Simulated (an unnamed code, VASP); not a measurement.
# CuF2 (CuF2 monolayer): VASP beside the unnamed code, part 3 of 3

One calculation is typed for both programs; each brings its own data sets. How far apart do they land? The cell is taken from a series of runs on this material, whose earlier steps may have relaxed, scaled, displaced or heated it; both programs get it as it stands.

VASP 6.6.1 and the unnamed code.

So far: Starting point; the unnamed code: single point, LDA, DFT+U, pair 1; VASP: single point, LDA, DFT+U, pair 1; Differences; the unnamed code: single point, LDA, DFT+U, pair 2.

## Step 6: VASP: single point, LDA, DFT+U, pair 2

Level of this step: LDA, DFT+U (Cu d 3 eV), spin-polarised from an antiferromagnetic start; plane waves and PAW (Cu, F) (VASP).

The same cell, functional (in two slightly different forms), mesh and smearing now go to VASP, with its own data sets.

INCAR reads:

```
SYSTEM = CuF2
PREC = Accurate
ENCUT = 520
EDIFF = 1E-06
NELM = 200
ISMEAR = -1
SIGMA = 0.05
LREAL = .FALSE.
ALGO = Normal
GGA = PW92
NBANDS = 34
ISPIN = 2
MAGMOM = 0.67 -0.67 0.09 -0.09 -0 0
LDAU = .TRUE.
LDAUTYPE = 2
LDAUL = 2 -1
LDAUU = 3 0
LDAUJ = 0 0
LDAUPRINT = 1
LASPH = .TRUE.
LMAXMIX = 4
LORBIT = 11
LWAVE = .FALSE.
LCHARG = .FALSE.
ISIF = 2
GGA_COMPAT = .FALSE.
KPAR = 2
```

POSCAR reads:

```
CuF2
1.0
    3.7327980000      0.0000000000      0.0000000000
    0.0000000000      7.4655960000      0.0000000000
    0.0000000000      0.0000000000     15.0000000000
Cu F
2 4
Direct
    0.0000000000      0.0000000000      0.5000000000
    0.0000000000      0.5000000000      0.5000000000
    0.5000000000      0.0000000000      0.5000000000
    0.5000000000      0.5000000000      0.5000000000
    0.0000000000      0.2500000000      0.5000000000
    0.0000000000      0.7500000000      0.5000000000
```

KPOINTS reads:

```
Automatic mesh
0
Gamma
9 5 1
0 0 0
```

PAW data sets: Cu and F (LDA family, release 64).

The run is started by

```bash
$ mpirun -np 2 vasp_std
```

Numbers of over 12 decimals in the logs are rounded to 6 here.

Output:

```text
[banner, memory and clock lines left out]
running    2 mpi-ranks, on    1 nodes
[...]
[... a notice as in an earlier step ...]

 LDA part: xc-table for (Slater(with rela. corr.)+PW92), standard interpolation
 POSCAR, INCAR and KPOINTS ok, starting setup
[...]
entering main loop
       N       E                     dE             d eps       ncg     rms          rms(c)
DAV:   1     0.556078796701E+03    0.55608E+03   -0.18942E+04  2040   0.120E+03
DAV:   2     0.877967710690E+02   -0.46828E+03   -0.41643E+03  2506   0.311E+02
DAV:   3    -0.239452385961E+02   -0.11174E+03   -0.10844E+03  2804   0.177E+02
DAV:   4    -0.296157561532E+02   -0.56705E+01   -0.56434E+01  2728   0.505E+01
[...]
DAV:  25    -0.247034578387E+02   -0.25993E-05   -0.14329E-07  1400   0.469E-03    0.463E-04
DAV:  26    -0.247034588435E+02   -0.10048E-05   -0.79128E-08  1448   0.573E-03    0.277E-04
DAV:  27    -0.247034593455E+02   -0.50195E-06   -0.43593E-08  1390   0.316E-03
   1 F= -.24703459E+02 E0= -.24703447E+02  d E =-.247752E-04  mag=     0.0000
```

OUTCAR, selected parts (step 6):

```text
  Total       -4.6720000     -4.5111553     -0.1729999      0.0000000      0.0000000      0.0000000
  in kB      -17.9070146    -17.2905231     -0.6630805      0.0000000      0.0000000      0.0000000
  external PRESSURE =     -11.9535394 kB  Pullay stress =       0.0000000 kB

 POSITION                                       TOTAL-FORCE (eV/Angst)
 -----------------------------------------------------------------------------------
      0.00000      0.00000      7.50000        -0.000000      0.000000     -0.000000
      0.00000      3.73280      7.50000        -0.000000     -0.000000     -0.000000
      1.86640      0.00000      7.50000         0.000000      0.000000      0.000000
      1.86640      3.73280      7.50000         0.000000      0.000000      0.000000
      0.00000      1.86640      7.50000         0.000000     -0.000000      0.000000
      0.00000      5.59920      7.50000         0.000000     -0.000000      0.000000
 -----------------------------------------------------------------------------------
    total drift:                                0.000000      0.000000      0.000000

  FREE ENERGIE OF THE ION-ELECTRON SYSTEM (eV)
  ---------------------------------------------------
  free  energy   TOTEN  =       -24.7034593455 eV

  energy  without entropy=      -24.7034345703  energy(sigma->0) =      -24.70344696

 magnetization (x)
# of ion       s       p       d       tot
------------------------------------------
    1       -0.001  -0.000   0.704   0.703
    2        0.001   0.000  -0.704  -0.703
    3        0.006   0.077   0.000   0.083
    4       -0.006  -0.077   0.000  -0.083
    5        0.000   0.000   0.000   0.000
    6        0.000   0.000   0.000   0.000
--------------------------------------------------
tot          0.000   0.000   0.000   0.000

[... 1 part as in an earlier step ...]

[... 2 further parts left out ...]
[key lines of the parts left out:]
E-fermi :  -5.7306
```

## Step 7: Comparison

What differs besides the data sets and the points named for the pairs above, as far as they apply: the data sets hold 66 valence electrons in the unnamed code (on its default PAW (the set named soft_2) files) and 50 in VASP. Total energies have different zeros and are not compared.

Compared:

| quantity | unnamed code | VASP | difference |
| --- | --- | --- | --- |
| moment on Cu1 (μB) | 0.67 | 0.70 | -0.03 |
| moment on Cu2 (μB) | -0.67 | -0.70 | +0.03 |
| moment on F3 (μB) | 0.09 | 0.08 | 0.00 |
| moment on F4 (μB) | -0.09 | -0.08 | 0.00 |

Where the cell holds vacuum, a pressure given here is an average over it and none of the material.

## Step 8: unnamed code: single point, LDA, DFT+U, pair 3

With cell and atoms fixed, the geometry can't cause a difference; cores, projectors, grids and the points listed under the comparison can.

The cell is taken from a series of runs on this material, whose earlier steps may have relaxed, scaled, displaced or heated it; both programs get it as it stands.

input.yaml reads:

```yaml
crystal:
  lattice:
    - [3.732798, 3.732798, 0.0]
    - [0.0, 7.465596, 0.0]
    - [0.0, 0.0, 15.0]
  atoms:
    - { symbol: Cu, position: [0.0, 0.0, 0.5], spin: 1.0 }
    - { symbol: Cu, position: [0.0, 0.5, 0.5], spin: 1.0 }
    - { symbol: F, position: [0.5, 0.75, 0.5] }
    - { symbol: F, position: [0.5, 0.25, 0.5] }
    - { symbol: F, position: [0.0, 0.25, 0.5] }
    - { symbol: F, position: [0.0, 0.75, 0.5] }
magnetization:
  spin_polarized: true
kpoints:
  mp_grid: { grid: [9, 9, 1] }
hamiltonian:
  xc: lda
  hubbard:
    sites:
      - { species: Cu, l: d, u_eff: 3.0 }
      - { site: 0, l: d, u_eff: 3.0, starting_ns: [{ spin: up, occupation_matrix: cu1_major }, { spin: down, occupation_matrix: cu1_minor }] }
      - { site: 1, l: d, u_eff: 3.0, starting_ns: [{ spin: up, occupation_matrix: cu1_major }, { spin: down, occupation_matrix: cu1_minor }] }
    projectors: ortho-atomic
    occupation_matrices:
      cu1_major:
        matrix:
          - [0.98, 0.0, 0.0, 0.0, 0.0]
          - [0.0, 0.996, 0.0, 0.0, 0.0]
          - [0.0, 0.0, 0.996, 0.0, 0.0]
          - [0.0, 0.0, 0.0, 0.923, 0.0]
          - [0.0, 0.0, 0.0, 0.0, 0.995]
      cu1_minor:
        matrix:
          - [0.977, 0.0, 0.0, 0.0, 0.0]
          - [0.0, 0.997, 0.0, 0.0, 0.0]
          - [0.0, 0.0, 0.997, 0.0, 0.0]
          - [0.0, 0.0, 0.0, 0.427, 0.0]
          - [0.0, 0.0, 0.0, 0.0, 0.995]
scf:
  occupations: { method: fermi_dirac, width: 0.05 }
output:
  eigenvalues: true
```

The run is started by

```bash
$ dft run input.yaml --threads 4 --pin off --max-ram 8192MiB --backend cpu --events-out ev --progress --plain --runs-dir out
```

Output:

```text
[...]
Crystal: 6 atoms, lattice volume = 418.013 Å³
Basis set: ecut = 420 eV, 8171 PW (Γ)
Bands: 41, of which v1, the nominal top of the filled ones, is band 33 counted from 1 (32 counted from 0)
Symmetry: 32 space group operations
[...]
k-points: 15 of 81
[...]
Starting moments: Σ|m| = 2 μB on 2 of 6 sites
[...]
k-point 1 ↑: bands = [... 29 lower, -6.4606, -6.3871, -6.2829, -6.2586, -4.2689, -0.6643, 1.3167, 2.1002, ... 4 higher]
  k-point 2 ↑: bands = [... 29 lower, -6.5178, -6.4987, -6.4086, -6.3161, -4.5479, -0.3497, 1.4571, 2.3062, ... 4 higher]
  k-point 14 ↓: bands = [... 29 lower, -6.0915, -6.0107, -5.9827, -4.4850, -4.3897, 1.9045, 2.1344, 2.5049, ... 4 higher]
Occupation matrices written to <dir>
[key lines of the parts left out:]
SCF converged after 15 iterations
Magnetization: 1.4112 μB (33.7056 up, 32.2944 down)
Free energy (F): -16281.415379 eV
Fermi energy:    -4.904356 eV
```

Run time: 13 s. Hardware: 4 threads of Arm Neoverse V2, shared host; peak memory 0.99 GiB.

## Step 9: VASP: single point, LDA, DFT+U, pair 3

The same cell, functional (in two slightly different forms), mesh and smearing now go to VASP, with its own data sets.

INCAR, as its differences from that of step 6:

```diff
@@ -10,5 +10,5 @@
 GGA = PW92
-NBANDS = 34
+NBANDS = 35
 ISPIN = 2
-MAGMOM = 0.67 -0.67 0.09 -0.09 -0 0
+MAGMOM = 0.54 0.54 0.07 0.07 0.07 0.07
 LDAU = .TRUE.
```

POSCAR reads:

```
CuF2
1.0
    3.7327980000      3.7327980000      0.0000000000
    0.0000000000      7.4655960000      0.0000000000
    0.0000000000      0.0000000000     15.0000000000
Cu F
2 4
Direct
    0.0000000000      0.0000000000      0.5000000000
    0.0000000000      0.5000000000      0.5000000000
    0.5000000000      0.7500000000      0.5000000000
    0.5000000000      0.2500000000      0.5000000000
    0.0000000000      0.2500000000      0.5000000000
    0.0000000000      0.7500000000      0.5000000000
```

KPOINTS reads:

```
Automatic mesh
0
Gamma
9 9 1
0 0 0
```

The run is started by

```bash
$ mpirun -np 2 vasp_std
```

Output:

```text
[... set-up lines as in an earlier step ...]
 entering main loop
       N       E                     dE             d eps       ncg     rms          rms(c)
DAV:   1     0.553941236843E+03    0.55394E+03   -0.18582E+04  2100   0.115E+03
DAV:   2     0.854080487936E+02   -0.46853E+03   -0.41278E+03  2590   0.303E+02
DAV:   3    -0.244719280286E+02   -0.10988E+03   -0.10730E+03  2832   0.171E+02
DAV:   4    -0.295920307427E+02   -0.51201E+01   -0.50838E+01  2706   0.468E+01
[...]
DAV:  24    -0.245435271319E+02   -0.74078E-05   -0.29014E-07  1465   0.618E-03    0.829E-04
DAV:  25    -0.245435286144E+02   -0.14825E-05   -0.23423E-07  1591   0.660E-03    0.236E-04
DAV:  26    -0.245435290254E+02   -0.41102E-06   -0.87656E-08  1501   0.287E-03
   1 F= -.24543529E+02 E0= -.24538879E+02  d E =-.930050E-02  mag=     1.5449
```

Hardware: 2 MPI ranks of Intel Xeon 6975P-C (Granite Rapids), shared host.

Parts of OUTCAR (step 9):

```text
  Total       -4.6931157     -4.6931157     -0.1804127      0.0000000     -0.0000000      0.0000000
  in kB      -17.9879474    -17.9879474     -0.6914923      0.0000000     -0.0000000      0.0000000
  external PRESSURE =     -12.2224624 kB  Pullay stress =       0.0000000 kB

 POSITION                                       TOTAL-FORCE (eV/Angst)
 -----------------------------------------------------------------------------------
      0.00000      0.00000      7.50000        -0.000000      0.000000      0.000000
      0.00000      3.73280      7.50000        -0.000000     -0.000000      0.000000
      1.86640      7.46560      7.50000        -0.000000      0.000000      0.000000
      1.86640      3.73280      7.50000        -0.000000     -0.000000      0.000000
      0.00000      1.86640      7.50000         0.000000      0.000000      0.000000
      0.00000      5.59920      7.50000         0.000000      0.000000      0.000000
 -----------------------------------------------------------------------------------
    total drift:                                0.000000      0.000000      0.000000

  FREE ENERGIE OF THE ION-ELECTRON SYSTEM (eV)
  ---------------------------------------------------
  free  energy   TOTEN  =       -24.5435290254 eV

  energy  without entropy=      -24.5342285282  energy(sigma->0) =      -24.53887878

 magnetization (x)
# of ion       s       p       d       tot
------------------------------------------
    1        0.013   0.010   0.604   0.627
    2        0.013   0.010   0.604   0.627
    3        0.006   0.063   0.000   0.069
    4        0.006   0.063   0.000   0.069
    5        0.006   0.063   0.000   0.069
    6        0.006   0.063   0.000   0.069
--------------------------------------------------
tot          0.049   0.273   1.208   1.530

[... 1 part as in an earlier step ...]

[... 2 further parts left out ...]
[key lines of the parts left out:]
E-fermi :  -5.5377
```

## Step 10: Side by side

What differs besides the data sets and the points named for the pairs above, as far as they apply: the data sets hold 66 valence electrons in the unnamed code (on its default PAW (the set named soft_2) files) and 50 in VASP. Total energies have different zeros and are not compared.

Both answers:

| quantity | unnamed code | VASP | difference |
| --- | --- | --- | --- |
| total moment (μB) | 1.41 | 1.54 | -0.13 |
| moment on Cu1 (μB) | 0.54 | 0.63 | -0.08 |
| moment on Cu2 (μB) | 0.54 | 0.63 | -0.08 |
| moment on F3 (μB) | 0.07 | 0.07 | 0.00 |
| moment on F4 (μB) | 0.07 | 0.07 | 0.00 |
| moment on F5 (μB) | 0.07 | 0.07 | 0.00 |
| moment on F6 (μB) | 0.07 | 0.07 | 0.00 |

Where the cell holds vacuum, a pressure given here is an average over it and none of the material.

## Step 11: What came out

```yaml
difference_in_total_moment_single_point_lda_dft_u_pair_1: -0.31 μB
difference_in_moment_on_cu1_single_point_lda_dft_u_pair_2: -0.031 μB
difference_in_total_moment_single_point_lda_dft_u_pair_3: -0.13 μB
```

What this shows: The difference in total moment is -0.31 μB (single point, LDA, DFT+U, pair 1). The data sets hold unlike numbers of valence electrons (66 in the unnamed code and 50 in VASP), so part of the differences may come from the potentials. The runs of the single point, LDA, DFT+U, pair 1 pair ended with unlike moments, so it says little about numerical agreement. What causes the difference of the single point, LDA, DFT+U, pair 1 pair stays open here. Pairs 1 and 2 hold one cell, so they aren't independent. 2 further pairs of this series are not shown here. How closely two codes agree says nothing of how well the functional describes the real material.

[Lines on the potential files, build, host, timing and source positions are cut from VASP's logs without a mark.]

[Logs are printed without paths, hosts, clocks, repeated set-up lines and the standing remarks that a program may print on its own settings, such as how far it seeks lower states.]

[Hosts, paths, dates, database ids (printed as entryN), source tags and the programs' standing remarks are cut or masked in the printed files.]

[VASP runs that did not converge can be left out without a line of their own.]
